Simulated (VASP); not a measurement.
# CdPd (P4/mmm) in VASP: single point with PBEsol

Aim: the single point of CdPd with PBEsol.

All numbers are computed with VASP 6.6.1; they aren't measurements. Logs are shortened: lines on timing, memory, paths and dates and some standing lists are left out, and cuts for length are marked.

## 1. The structure

The structure is tetragonal, space group P4/mmm (No. 123). The conventional cell has a = 3.028 Å, b = 3.028 Å, c = 3.631 Å, α = 90.00°, β = 90.00°, γ = 90.00°. Cd (site symmetry 4/mmm) is surrounded by 8 Pd at 2.81 Å and 4 Cd at 3.03 Å. Pd (site symmetry 4/mmm) is surrounded by 8 Cd at 2.81 Å and 4 Pd at 3.03 Å.

## 2. Single point, PBEsol

INCAR reads:

```
ALGO     = Fast           # electronic algorithm
EDIFF    = 1E-6           # SCF threshold, eV
ENCUT    = 520            # plane-wave cutoff, eV
GGA      = PS             # functional
ISIF     = 2              # what is computed and relaxed
ISMEAR   = 0              # smearing method
LASPH    = True           # aspherical terms in the spheres
LCHARG   = False          # write CHGCAR
LREAL    = False          # projectors in reciprocal space
LWAVE    = False          # write WAVECAR
NBANDS   = 18             # bands
NELM     = 60             # most SCF steps
PREC     = Accurate       # precision mode
SIGMA    = 0.15           # smearing width, eV
```

KPOINTS reads:

```
k-points
0
Gamma
  16 16 14
```

POSCAR reads:

```
CdPd
1.0
    3.0276000000      0.0000000000      0.0000000000
    0.0000000000      3.0276000000      0.0000000000
    0.0000000000      0.0000000000      3.6310000000
Cd Pd
1 1
Direct
    0.0000000000      0.0000000000      0.0000000000
    0.5000000000      0.5000000000      0.5000000000
```

Potentials or basis: VASP PAW PBE potentials, release 64 (Cd, Pd).

The run is started by

```bash
> cat potpaw_PBE.64/Cd/POTCAR potpaw_PBE.64/Pd/POTCAR > POTCAR
> mpirun -np 1 vasp_std > vasp.out
```

OUTCAR:

```text
EDIFF = 1E-6
   ENCUT = 520
   GGA = PS
   ISIF = 2
   ISMEAR = 0
   LASPH = True
   LREAL = False
   NELM = 60
   PREC = Accurate

 ion  position               nearest neighbor table
   1  0.000  0.000  0.000-   2 2.81   2 2.81   2 2.81   2 2.81   2 2.81   2 2.81   2 2.81   2 2.81

   2  0.500  0.500  0.500-   1 2.81   1 2.81   1 2.81   1 2.81   1 2.81   1 2.81   1 2.81   1 2.81

  LATTYP: Found a simple tetragonal cell.
 ALAT       =     3.0276000000
 C/A-ratio  =     1.1992997754

  Lattice vectors:

 A1 = (   3.0276000000,   0.0000000000,   0.0000000000)
 A2 = (   0.0000000000,   3.0276000000,   0.0000000000)
 A3 = (   0.0000000000,   0.0000000000,   3.6310000000)

Analysis of symmetry for initial positions (statically):
=====================================================================
 Subroutine PRICEL returns:
 Original cell was already a primitive cell.

 Routine SETGRP: Setting up the symmetry group for a
 simple tetragonal supercell.

 Subroutine GETGRP returns: Found 16 space group operations
 (whereof 16 operations were pure point group operations)
 out of a pool of 16 trial point group operations.

The static configuration has the point symmetry D_4h.

Analysis of symmetry for dynamics (positions and initial velocities):
=====================================================================
 Subroutine PRICEL returns:
 Original cell was already a primitive cell.

 Routine SETGRP: Setting up the symmetry group for a
 simple tetragonal supercell.

 Subroutine GETGRP returns: Found 16 space group operations
 (whereof 16 operations were pure point group operations)
 out of a pool of 16 trial point group operations.

The dynamic configuration has the point symmetry D_4h.

 Subroutine INISYM returns: Found 16 space group operations
 (whereof 16 operations are pure point group operations),
 and found     1 'primitive' translations

----------------------------------------------------------------------------------------

                                     Primitive cell

  volume of cell :      33.2831

  direct lattice vectors                    reciprocal lattice vectors
     3.027600000  0.000000000  0.000000000     0.330294623  0.000000000  0.000000000
     0.000000000  3.027600000  0.000000000     0.000000000  0.330294623  0.000000000
     0.000000000  0.000000000  3.631000000     0.000000000  0.000000000  0.275406224

  length of vectors
     3.027600000  3.027600000  3.631000000     0.330294623  0.330294623  0.275406224

  position of ions in fractional coordinates (direct lattice)
     0.000000000  0.000000000  0.000000000
     0.500000000  0.500000000  0.500000000

  ion indices of the primitive-cell ions
   primitive index   ion index
                 1           1
                 2           2

----------------------------------------------------------------------------------------

 KPOINTS: k-points

Automatic generation of k-mesh.
 Grid dimensions read from file:
 generate k-points for:   16   16   14

 Generating k-lattice:

  Cartesian coordinates                     Fractional coordinates (reciprocal lattice)
     0.020643414  0.000000000  0.000000000     0.062500000  0.000000000  0.000000000
     0.000000000  0.020643414  0.000000000     0.000000000  0.062500000  0.000000000
     0.000000000  0.000000000  0.019671873     0.000000000  0.000000000  0.071428571

  Length of vectors
     0.020643414  0.020643414  0.019671873

  Shift w.r.t. Gamma in fractional coordinates (k-lattice)
     0.000000000  0.000000000  0.000000000

 Subroutine IBZKPT returns following result:
 ===========================================

 Found    360 irreducible k-points:

 Following reciprocal coordinates:
            Coordinates               Weight
  0.000000  0.000000  0.000000      1.000000
  0.062500  0.000000  0.000000      4.000000
  0.125000  0.000000  0.000000      4.000000
  0.187500  0.000000  0.000000      4.000000
  0.250000  0.000000  0.000000      4.000000
  0.312500  0.000000  0.000000      4.000000
[... 16 lines left out ...]
  0.437500  0.125000  0.000000      8.000000
  0.500000  0.125000  0.000000      4.000000
 [... further k-points ...]
   k-points           NKPTS =    360   k-points in BZ     NKDIM =    360   number of bands    NBANDS=     18
   number of dos      NEDOS =    301   number of ions     NIONS =      2
   total plane-waves  NPLWV =  16128
   dimension x,y,z NGX =    24 NGY =   24 NGZ =   28
   dimension x,y,z NGXF=    48 NGYF=   48 NGZF=   56
   ions per type =               1   1
   NGX,Y,Z   is equivalent  to a cutoff of  13.18, 13.18, 12.82 a.u.
   NGXF,Y,Z  is equivalent  to a cutoff of  26.36, 26.36, 25.64 a.u.
 SYSTEM =  unknown system
   PREC   = accura    normal or accurate (medium, high low for compatibility)
   ISTART =      0    job   : 0-new  1-cont  2-samecut
   ICHARG =      2    charge: 1-file 2-atom 10-const
   ISPIN  =      1    spin polarized calculation?
   LNONCOLLINEAR =      F non collinear calculations
   LSORBIT =      F    spin-orbit coupling
   LASPH  =      T    aspherical Exc in radial PAW
   ENCUT  =  520.0 eV  38.22 Ry    6.18 a.u.   5.63  5.63  6.75*2*pi/ulx,y,z
   NELM   =     60;   NELMIN=  2; NELMDL= -5     # of ELM steps
   EDIFF  = 0.1E-05   stopping-criterion for ELM
   LREAL  =      F    real-space projection
   EDIFFG = 0.1E-04   stopping-criterion for IOM
   NSW    =      0    number of steps for IOM
   IBRION =     -1    ionic relax: 0-MD 1-quasi-New 2-CG
   NFREE  =      0    steps in history (QN), initial steepest desc. (CG)
   ISIF   =      2    stress and relaxation
   ISYM   =      2    0-nonsym 1-usesym 2-fastsym
   POTIM  = 0.5000    time-step for ionic-motion
   TEBEG  =    0.0;   TEEND  =   0.0 temperature during run
   PSTRESS=    0.0 pullay stress
   NELECT =      22.0000    total number of electrons
   NUPDOWN=      -1.0000    fix difference up-down
   EMIN   =  10.00;   EMAX   =-10.00  energy-range for DOS
   EFERMI =   0.00;   METHOD = LEGACY
   ISMEAR =     0;   SIGMA  =   0.15  broadening in eV -4-tet -1-fermi 0-gaus
   EFERMI_NEDOS =   21; number of points for ismear=-14 and -15
   IALGO  =     68    algorithm
   IMIX   =      4    mixing-type and parameters
     AMIX     =   0.40;   BMIX     =  1.00
     AMIX_MAG =   1.60;   BMIX_MAG =  1.00
  volume/ion in A,a.u.               =      16.64       112.30
  Fermi-wavevector in a.u.,A,eV,Ry     =   1.426072  2.694884 27.669896  2.033680
  Thomas-Fermi vector in A             =   2.546388
   LORBIT       =      0    0 simple, 1 ext, 2 COOP (PROOUT), +10 PAW based schemes
   GGA     = PS    functional components
   LHFCALC =     F    Hartree Fock is set to
   AEXX    =    0.0000 exact exchange contribution
   IVDW    =     0    specifies the selected vdW correction
   LEPSILON=     F    determine dielectric tensor
   LRPA    =     F    only Hartree local field effects (RPA)
 non-spin polarized calculation
 RMM-DIIS sequential band-by-band and
 Gauss-broadening in eV      SIGMA  =   0.15
  energy-cutoff  :      520.00
  volume of cell :       33.28
 maximum number of plane-waves:       914
 NGX is ok and might be reduce to    24
   NGX = 11   NGY = 11   NGZ = 13

 number of electron      21.9999995 magnetization

 Free energy of the ion-electron system (eV)
  ---------------------------------------------------
  ext. energy  EPLUGINS =         0.00000000
  ---------------------------------------------------
  free energy    TOTEN  =        -7.99024914 eV

  energy without entropy =       -7.98440393  energy(sigma->0) =       -7.98732654

 E-fermi :   6.2561     XC(G=0): -12.6371

 val. band max:        6.2415943967   @ k =   0.2500   0.0000   0.3571
 cond. band min:       6.2673267400   @ k =   0.2500   0.1875   0.4286
 fundamental gap:      0.0257323433
 Fermi energy:         6.2561141197

 k-point     1 :       0.0000    0.0000    0.0000
  band No.  band energies     occupation
      1      -3.1341      2.00000
      2      -2.9786      2.00000
      3      -2.4306      2.00000
      4      -2.0788      2.00000
      5      -2.0788      2.00000
      6      -1.8290      2.00000
[... 10 lines left out ...]
     17      21.1111      0.00000
     18      22.6385      0.00000

 k-point     2 :       0.0625    0.0000    0.0000
  band No.  band energies     occupation
      1      -3.1103      2.00000
      2      -2.9462      2.00000
      3      -2.3667      2.00000
      4      -2.0947      2.00000
      5      -2.0724      2.00000
      6      -1.8432      2.00000
[... 10 lines left out ...]
     17      21.6799      0.00000
     18      22.6732      0.00000

 k-point     3 :       0.1250    0.0000    0.0000
  band No.  band energies     occupation
      1      -3.0560      2.00000
      2      -2.8496      2.00000
      3      -2.1644      2.00000
      4      -2.1396      2.00000
      5      -2.0540      2.00000
      6      -1.8835      2.00000
[... 10 lines left out ...]
     17      22.7036      0.00000
     18      23.2099      0.00000

 k-point     4 :       0.1875    0.0000    0.0000
  band No.  band energies     occupation
      1      -2.9918      2.00000
      2      -2.7081      2.00000
      3      -2.2061      2.00000
      4      -2.0262      2.00000
      5      -1.9432      2.00000
      6      -1.8055      2.00000
[... 375 lines left out ...]
      4      -2.2585      2.00000
      5      -2.0520      2.00000
      6       0.4375      2.00000
[... 10 lines left out ...]
     17      19.4019      0.00000
     18      20.3218      0.00000

 k-point    23 :       0.4375    0.1250    0.0000
  band No.  band energies     occupation
      1      -2.6216      2.00000
      2      -2.4975      2.00000
      3      -2.3639      2.00000
      4      -2.1798      2.00000
      5      -2.0462      2.00000
      6       1.1997      2.00000
[... 10 lines left out ...]
     17      18.4789      0.00000
     18      19.3721      0.00000

 k-point    24 :       0.5000    0.1250    0.0000
  band No.  band energies     occupation
      1      -2.6084      2.00000
      2      -2.5129      2.00000
      3      -2.3802      2.00000
      4      -2.1524      2.00000
      5      -2.0442      2.00000
      6       1.6759      2.00000
[... 10 lines left out ...]
     17      17.6864      0.00000
     18      18.9699      0.00000

 [... further k-points ...]
[... 5 lines left out ...]
  --------------------------------------------------------------------------------------
  -------------------------------------------------------------------------------------
  Total       -0.1634837     -0.1634837      0.0203611      0.0000000      0.0000000     -0.0000000
  in kB       -7.8697642     -7.8697642      0.9801428      0.0000000      0.0000000     -0.0000000
  external PRESSURE =      -4.9197952 kB  Pullay stress =       0.0000000 kB

 VOLUME and BASIS-vectors are now :
 -----------------------------------------------------------------------------
  energy-cutoff  :      520.00
  volume of cell :       33.28
      direct lattice vectors                 reciprocal lattice vectors
     3.027600000  0.000000000  0.000000000     0.330294623  0.000000000  0.000000000
     0.000000000  3.027600000  0.000000000     0.000000000  0.330294623  0.000000000
     0.000000000  0.000000000  3.631000000     0.000000000  0.000000000  0.275406224

 POSITION                                       TOTAL-FORCE (eV/Angst)
 -----------------------------------------------------------------------------------
      0.00000      0.00000      0.00000         0.000000      0.000000      0.000000
      1.51380      1.51380      1.81550         0.000000      0.000000      0.000000
 -----------------------------------------------------------------------------------
    total drift:                                0.000000      0.000000     -0.000000

  FREE ENERGIE OF THE ION-ELECTRON SYSTEM (eV)
  ---------------------------------------------------
  free  energy   TOTEN  =        -7.9902491444 eV

  energy  without entropy=       -7.9844039264  energy(sigma->0) =       -7.98732654
```

Run time: 95 s. Hardware: 1 thread of Intel Xeon 6975P-C, shared host; peak memory 0.33 GiB.

Results:

```yaml
Free_energy: -7.9902 eV
Pressure: -0.5 GPa
Band_gap_on_the_k_mesh: none (metal or under the smearing width)
```

Stress tensor (GPa, compression positive):
```
-0.79  0.00  0.00
 0.00 -0.79  0.00
 0.00  0.00  0.10
```

Caveat: the PAW data sets were made with another functional, which shifts forces and pressure a little.
